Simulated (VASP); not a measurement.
# GdRh (Pm-3m) in VASP: single point with LDA

Aim: the single point of GdRh with LDA.

Everything below comes from runs of VASP 6.6.1. Logs are shortened: lines on timing, memory, paths and dates and some standing lists are left out, and cuts for length are marked.

## Step 1: The cell of the first run

It takes space group Pm-3m (No. 221, cubic). The conventional cell has a = 3.435 Å, b = 3.435 Å, c = 3.435 Å, α = 90.00°, β = 90.00°, γ = 90.00°. Within 3.9 Å of Gd (site symmetry m-3m) lie 8 Rh at 2.97 Å and 6 Gd at 3.44 Å. Rh (site symmetry m-3m) has 8 Gd at 2.97 Å and 6 Rh at 3.43 to 3.44 Å within 3.9 Å.

## Step 2: Single point, LDA, collinear spin, ferromagnetic start

File INCAR:

```
  PREC = Accurate
  ENCUT = 520
  EDIFF = 1E-6
  ISMEAR = 0
  SIGMA = 0.15
  LREAL = F
  LASPH = T
  NELM = 150
  ALGO = Normal
  ISIF = 2
  LWAVE = F
  LCHARG = F
  ISPIN = 2
  MAGMOM = 4.9 0
  LORBIT = 11
  LMAXMIX = 6
  GGA = CA
  NBANDS = 28
```

File KPOINTS:

```
regular mesh
0
Gamma
  7 7 7
```

File POSCAR:

```
GdRh
1.0
    3.4350000000      0.0000000000      0.0000000000
    0.0000000000      3.4350000000      0.0000000000
    0.0000000000      0.0000000000      3.4350000000
Gd Rh
1 1
Direct
    0.0000000000      0.0000000000      0.0000000000
    0.5000000000      0.5000000000      0.5000000000
```

Potentials or basis: VASP PAW PBE potentials, release 64 (Gd, Rh_pv).

Command:

```sh
$ cat potpaw_PBE.64/Gd/POTCAR potpaw_PBE.64/Rh_pv/POTCAR > POTCAR
$ mpirun -np 1 vasp_std > vasp.out
```

OUTCAR:

```text
PREC = Accurate
   ENCUT = 520
   EDIFF = 1E-6
   ISMEAR = 0
   LREAL = F
   LASPH = T
   NELM = 150
   ISIF = 2
   ISPIN = 2
   LORBIT = 11
   GGA = CA

 ion  position               nearest neighbor table
   1  0.000  0.000  0.000-   2 2.97   2 2.97   2 2.97   2 2.97   2 2.97   2 2.97   2 2.97   2 2.97

   2  0.500  0.500  0.500-   1 2.97   1 2.97   1 2.97   1 2.97   1 2.97   1 2.97   1 2.97   1 2.97

  LATTYP: Found a simple cubic cell.
 ALAT       =     3.4350000000

  Lattice vectors:

 A1 = (   3.4350000000,   0.0000000000,   0.0000000000)
 A2 = (   0.0000000000,   3.4350000000,   0.0000000000)
 A3 = (   0.0000000000,   0.0000000000,   3.4350000000)

Analysis of symmetry for initial positions (statically):
=====================================================================
 Subroutine PRICEL returns:
 Original cell was already a primitive cell.

 Routine SETGRP: Setting up the symmetry group for a
 simple cubic supercell.

 Subroutine GETGRP returns: Found 48 space group operations
 (whereof 48 operations were pure point group operations)
 out of a pool of 48 trial point group operations.

The static configuration has the point symmetry O_h .

Analysis of symmetry for dynamics (positions and initial velocities):
=====================================================================
 Subroutine PRICEL returns:
 Original cell was already a primitive cell.

 Routine SETGRP: Setting up the symmetry group for a
 simple cubic supercell.

 Subroutine GETGRP returns: Found 48 space group operations
 (whereof 48 operations were pure point group operations)
 out of a pool of 48 trial point group operations.

The dynamic configuration has the point symmetry O_h .

Analysis of structural, dynamic, and magnetic symmetry:
=====================================================================
 Subroutine PRICEL returns:
 Original cell was already a primitive cell.

 Routine SETGRP: Setting up the symmetry group for a
 simple cubic supercell.

 Subroutine GETGRP returns: Found 48 space group operations
 (whereof 48 operations were pure point group operations)
 out of a pool of 48 trial point group operations.

The overall configuration has the point symmetry O_h .

 Subroutine INISYM returns: Found 48 space group operations
 (whereof 48 operations are pure point group operations),
 and found     1 'primitive' translations

----------------------------------------------------------------------------------------

                                     Primitive cell

  volume of cell :      40.5303

  direct lattice vectors                    reciprocal lattice vectors
     3.435000000  0.000000000  0.000000000     0.291120815  0.000000000  0.000000000
     0.000000000  3.435000000  0.000000000     0.000000000  0.291120815  0.000000000
     0.000000000  0.000000000  3.435000000     0.000000000  0.000000000  0.291120815

  length of vectors
     3.435000000  3.435000000  3.435000000     0.291120815  0.291120815  0.291120815

  position of ions in fractional coordinates (direct lattice)
     0.000000000  0.000000000  0.000000000
     0.500000000  0.500000000  0.500000000

  ion indices of the primitive-cell ions
   primitive index   ion index
                 1           1
                 2           2

----------------------------------------------------------------------------------------

 KPOINTS: regular mesh

Automatic generation of k-mesh.
 Grid dimensions read from file:
 generate k-points for:    7    7    7

 Generating k-lattice:

  Cartesian coordinates                     Fractional coordinates (reciprocal lattice)
     0.041588688  0.000000000  0.000000000     0.142857143  0.000000000  0.000000000
     0.000000000  0.041588688  0.000000000     0.000000000  0.142857143  0.000000000
     0.000000000  0.000000000  0.041588688     0.000000000  0.000000000  0.142857143

  Length of vectors
     0.041588688  0.041588688  0.041588688

  Shift w.r.t. Gamma in fractional coordinates (k-lattice)
     0.000000000  0.000000000  0.000000000

 Subroutine IBZKPT returns following result:
 ===========================================

 Found     20 irreducible k-points:

 Following reciprocal coordinates:
            Coordinates               Weight
  0.000000  0.000000  0.000000      1.000000
  0.142857  0.000000  0.000000      6.000000
  0.285714  0.000000  0.000000      6.000000
  0.428571  0.000000  0.000000      6.000000
  0.142857  0.142857  0.000000     12.000000
  0.285714  0.142857  0.000000     24.000000
[... 12 lines left out ...]
  0.428571  0.428571  0.285714     24.000000
  0.428571  0.428571  0.428571      8.000000
   k-points           NKPTS =     20   k-points in BZ     NKDIM =     20   number of bands    NBANDS=     28
   number of dos      NEDOS =    301   number of ions     NIONS =      2
   total plane-waves  NPLWV =  21952
   dimension x,y,z NGX =    28 NGY =   28 NGZ =   28
   dimension x,y,z NGXF=    56 NGYF=   56 NGZF=   56
   ions per type =               1   1
   NGX,Y,Z   is equivalent  to a cutoff of  13.55, 13.55, 13.55 a.u.
   NGXF,Y,Z  is equivalent  to a cutoff of  27.10, 27.10, 27.10 a.u.
 SYSTEM =  unknown system
   PREC   = accura    normal or accurate (medium, high low for compatibility)
   ISTART =      0    job   : 0-new  1-cont  2-samecut
   ICHARG =      2    charge: 1-file 2-atom 10-const
   ISPIN  =      2    spin polarized calculation?
   LNONCOLLINEAR =      F non collinear calculations
   LSORBIT =      F    spin-orbit coupling
   LASPH  =      T    aspherical Exc in radial PAW
   ENCUT  =  520.0 eV  38.22 Ry    6.18 a.u.   6.39  6.39  6.39*2*pi/ulx,y,z
   NELM   =    150;   NELMIN=  2; NELMDL= -5     # of ELM steps
   EDIFF  = 0.1E-05   stopping-criterion for ELM
   LREAL  =      F    real-space projection
   EDIFFG = 0.1E-04   stopping-criterion for IOM
   NSW    =      0    number of steps for IOM
   IBRION =     -1    ionic relax: 0-MD 1-quasi-New 2-CG
   NFREE  =      0    steps in history (QN), initial steepest desc. (CG)
   ISIF   =      2    stress and relaxation
   ISYM   =      2    0-nonsym 1-usesym 2-fastsym
   POTIM  = 0.5000    time-step for ionic-motion
   TEBEG  =    0.0;   TEEND  =   0.0 temperature during run
   PSTRESS=    0.0 pullay stress
   NELECT =      33.0000    total number of electrons
   NUPDOWN=      -1.0000    fix difference up-down
   EMIN   =  10.00;   EMAX   =-10.00  energy-range for DOS
   EFERMI =   0.00;   METHOD = LEGACY
   ISMEAR =     0;   SIGMA  =   0.15  broadening in eV -4-tet -1-fermi 0-gaus
   EFERMI_NEDOS =   21; number of points for ismear=-14 and -15
   IALGO  =     38    algorithm
   IMIX   =      4    mixing-type and parameters
     AMIX     =   0.40;   BMIX     =  1.00
     AMIX_MAG =   1.60;   BMIX_MAG =  1.00
  volume/ion in A,a.u.               =      20.27       136.76
  Fermi-wavevector in a.u.,A,eV,Ry     =   1.528690  2.888805 31.795358  2.336893
  Thomas-Fermi vector in A             =   2.636414
   LORBIT       =     11    0 simple, 1 ext, 2 COOP (PROOUT), +10 PAW based schemes
   GGA     = CA    functional components
   LHFCALC =     F    Hartree Fock is set to
   AEXX    =    0.0000 exact exchange contribution
   IVDW    =     0    specifies the selected vdW correction
   LEPSILON=     F    determine dielectric tensor
   LRPA    =     F    only Hartree local field effects (RPA)
 spin polarized calculation
 Gauss-broadening in eV      SIGMA  =   0.15
  energy-cutoff  :      520.00
  volume of cell :       40.53
 maximum number of plane-waves:      1104
 NGX is ok and might be reduce to    28
   NGX = 13   NGY = 13   NGZ = 13

 number of electron      33.0000006 magnetization       7.0297428

 Free energy of the ion-electron system (eV)
  ---------------------------------------------------
  ext. energy  EPLUGINS =         0.00000000
  ---------------------------------------------------
  free energy    TOTEN  =       -21.93047828 eV

  energy without entropy =      -21.92125612  energy(sigma->0) =      -21.92586720

 E-fermi :   6.0678     XC(G=0): -12.3390

 val. band max:        6.0407821641   @ k =   0.4286   0.4286   0.0000
 cond. band min:       6.1527639054   @ k =   0.4286   0.4286   0.4286
 fundamental gap:      0.1119817413
 Fermi energy:         6.0677671864

 spin component 1

 k-point     1 :       0.0000    0.0000    0.0000
  band No.  band energies     occupation
      1     -39.5349      1.00000
      2     -39.5349      1.00000
      3     -39.5349      1.00000
      4     -38.1530      1.00000
      5     -15.4886      1.00000
      6     -15.4886      1.00000
[... 20 lines left out ...]
     27      14.4560      0.00000
     28      14.4560      0.00000

 k-point     2 :       0.1429    0.0000    0.0000
  band No.  band energies     occupation
      1     -39.5447      1.00000
      2     -39.5344      1.00000
      3     -39.5344      1.00000
      4     -38.1398      1.00000
      5     -15.6225      1.00000
      6     -15.4815      1.00000
[... 20 lines left out ...]
     27      16.1038      0.00000
     28      16.1038      0.00000

 k-point     3 :       0.2857    0.0000    0.0000
  band No.  band energies     occupation
      1     -39.5662      1.00000
      2     -39.5333      1.00000
      3     -39.5333      1.00000
      4     -38.1105      1.00000
      5     -15.9099      1.00000
      6     -15.4655      1.00000
[... 491 lines left out ...]
      2     -39.5575      1.00000
      3     -39.5470      1.00000
      4     -38.0490      1.00000
      5     -15.9827      1.00000
      6     -15.9807      1.00000
[... 20 lines left out ...]
     27      15.2380      0.00000
     28      17.0892      0.00000

 k-point    20 :       0.4286    0.4286    0.4286
  band No.  band energies     occupation
      1     -39.5566      1.00000
      2     -39.5563      1.00000
      3     -39.5563      1.00000
      4     -38.0360      1.00000
      5     -15.9677      1.00000
      6     -15.9677      1.00000
[... 20 lines left out ...]
     27      16.5084      0.00000
     28      16.5084      0.00000
 Fermi energy:         6.0677671864

 spin component 2

 k-point     1 :       0.0000    0.0000    0.0000
  band No.  band energies     occupation
      1     -39.5472      1.00000
      2     -39.5472      1.00000
      3     -39.5472      1.00000
      4     -35.3314      1.00000
      5     -13.3929      1.00000
      6     -13.3929      1.00000
[... 20 lines left out ...]
     27      14.9823      0.00000
     28      14.9823      0.00000

 k-point     2 :       0.1429    0.0000    0.0000
  band No.  band energies     occupation
      1     -39.5539      1.00000
      2     -39.5467      1.00000
      3     -39.5467      1.00000
      4     -35.3192      1.00000
      5     -13.5603      1.00000
      6     -13.3845      1.00000
[... 20 lines left out ...]
     27      16.7575      0.00000
     28      16.7575      0.00000

 k-point     3 :       0.2857    0.0000    0.0000
  band No.  band energies     occupation
      1     -39.5688      1.00000
      2     -39.5456      1.00000
      3     -39.5456      1.00000
      4     -35.2917      1.00000
      5     -13.9148      1.00000
      6     -13.3653      1.00000
[... 492 lines left out ...]
      3     -39.5593      1.00000
      4     -35.2028      1.00000
      5     -13.9917      1.00000
      6     -13.9890      1.00000
[... 20 lines left out ...]
     27      16.1814      0.00000
     28      18.0361      0.00000

 k-point    20 :       0.4286    0.4286    0.4286
  band No.  band energies     occupation
      1     -39.5688      1.00000
      2     -39.5686      1.00000
      3     -39.5686      1.00000
      4     -35.1860      1.00000
      5     -13.9731      1.00000
      6     -13.9731      1.00000
[... 20 lines left out ...]
     27      17.3619      0.00000
     28      17.3619      0.00000

------------------------ aborting loop because EDIFF is reached ----------------------------------------

  FORCE on cell =-STRESS in cart. coord.  units (eV):
  Direction    XX          YY          ZZ          XY          YZ          ZX
  --------------------------------------------------------------------------------------
  -------------------------------------------------------------------------------------
  Total       -1.5807085     -1.5807085     -1.5807085     -0.0000000      0.0000000      0.0000000
  in kB      -62.4859165    -62.4859165    -62.4859165     -0.0000000      0.0000000      0.0000000
  external PRESSURE =     -62.4859165 kB  Pullay stress =       0.0000000 kB

 VOLUME and BASIS-vectors are now :
 -----------------------------------------------------------------------------
  energy-cutoff  :      520.00
  volume of cell :       40.53
      direct lattice vectors                 reciprocal lattice vectors
     3.435000000  0.000000000  0.000000000     0.291120815  0.000000000  0.000000000
     0.000000000  3.435000000  0.000000000     0.000000000  0.291120815  0.000000000
     0.000000000  0.000000000  3.435000000     0.000000000  0.000000000  0.291120815

 POSITION                                       TOTAL-FORCE (eV/Angst)
 -----------------------------------------------------------------------------------
      0.00000      0.00000      0.00000         0.000000      0.000000      0.000000
      1.71750      1.71750      1.71750         0.000000      0.000000      0.000000
 -----------------------------------------------------------------------------------
    total drift:                                0.000000      0.000000      0.000000

  FREE ENERGIE OF THE ION-ELECTRON SYSTEM (eV)
  ---------------------------------------------------
  free  energy   TOTEN  =       -21.9304782810 eV

  energy  without entropy=      -21.9212561191  energy(sigma->0) =      -21.92586720

 total charge

# of ion       s       p       d       f       tot
--------------------------------------------------
    1        2.065   5.577   0.571   7.033  15.246
    2        0.418   6.124   7.289   0.000  13.831
--------------------------------------------------
tot          2.484  11.701   7.860   7.033  29.077

 magnetization (x)

# of ion       s       p       d       f       tot
--------------------------------------------------
    1        0.005  -0.050   0.075   6.761   6.792
    2       -0.008   0.012  -0.021   0.000  -0.017
--------------------------------------------------
tot         -0.003  -0.038   0.054   6.761   6.774
```

Run time: 1.7 min. Hardware: 1 thread of Intel Xeon Platinum 8259CL at 2.50GHz (Skylake/Cascade Lake), shared host; peak memory 0.19 GiB.

What came out:

| Quantity | Value |
| --- | --- |
| Free energy | -21.9305 eV |
| Pressure | -6.2 GPa |
| Band gap on the k mesh | zero (filled and empty bands overlap) |
| Net moment | 7.03 μB per cell |
| Site moments | Gd +6.79; Rh -0.02 μB |
| Valence electrons inside the program's atomic spheres | Gd 15.25; Rh 13.83 |

Caveat: the cell stands under tension; the PAW data sets were made with another functional, which shifts forces and pressure a little; spin-orbit coupling is left out, which moves the levels of the heavy elements; semilocal functionals describe open f shells poorly, which spoils levels, moments and volumes.

The gap in the log of VASP goes by the Fermi energy; the results here count the filled bands.